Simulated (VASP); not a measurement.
InPt3: single point with PBEsol

The system is InPt3.

```
In Pt
1.0
     3.93410    0.00000    0.00000
     0.00000    3.93410    0.00000
     0.00000    0.00000    3.93410
In Pt
1 3
Direct
  0.00000 0.00000 0.00000
  0.50000 0.50000 0.00000
  0.00000 0.50000 0.50000
  0.50000 0.00000 0.50000
```

| Item | Value |
| --- | --- |
| Program | VASP 6.6.1 |
| Task | single point |
| Functional | PBEsol |
| Potentials or basis | VASP PAW PBE potentials, release 64 (In_d, Pt) |
| Cutoff | 520 eV |
| k mesh | 10 × 10 × 10 |
| Occupations | fermi-dirac, width 0.05 eV |
| Spin | no spin polarisation |
| Dipole correction | no |
| Further INCAR settings | ALGO = Normal; EDIFF = 1e-06; NBANDS = 30 |

```json
{"Pressure": "11.4 GPa", "Band gap on the k mesh": "zero (an odd number of electrons rules out a gap without spin polarisation)"}
```

Levels at points of the mesh, in eV from the Fermi level:
```
           k point  band 20  band 21  band 22  band 23  band 24  band 25
(0.00, 0.00, 0.00)     0.18     0.18     0.56     0.56     0.56     6.14
(0.50, 0.00, 0.00)    -2.04    -0.77     0.57     4.28     5.98     5.98
(0.50, 0.50, 0.00)    -1.71    -1.67    -0.55     1.61     1.61     7.42
(0.50, 0.50, 0.50)    -1.60    -0.51     0.10     0.10     0.10     3.50
```

It took 41 s on 1 thread of Intel(R) Xeon(R) 6975P-C (Granite Rapids) (shared host), peak memory 0.23 GiB.

Caveat: the cell stands under pressure; the PAW data sets were made with another functional, which shifts forces and pressure a little; spin-orbit coupling is left out, which moves the levels of the heavy elements.
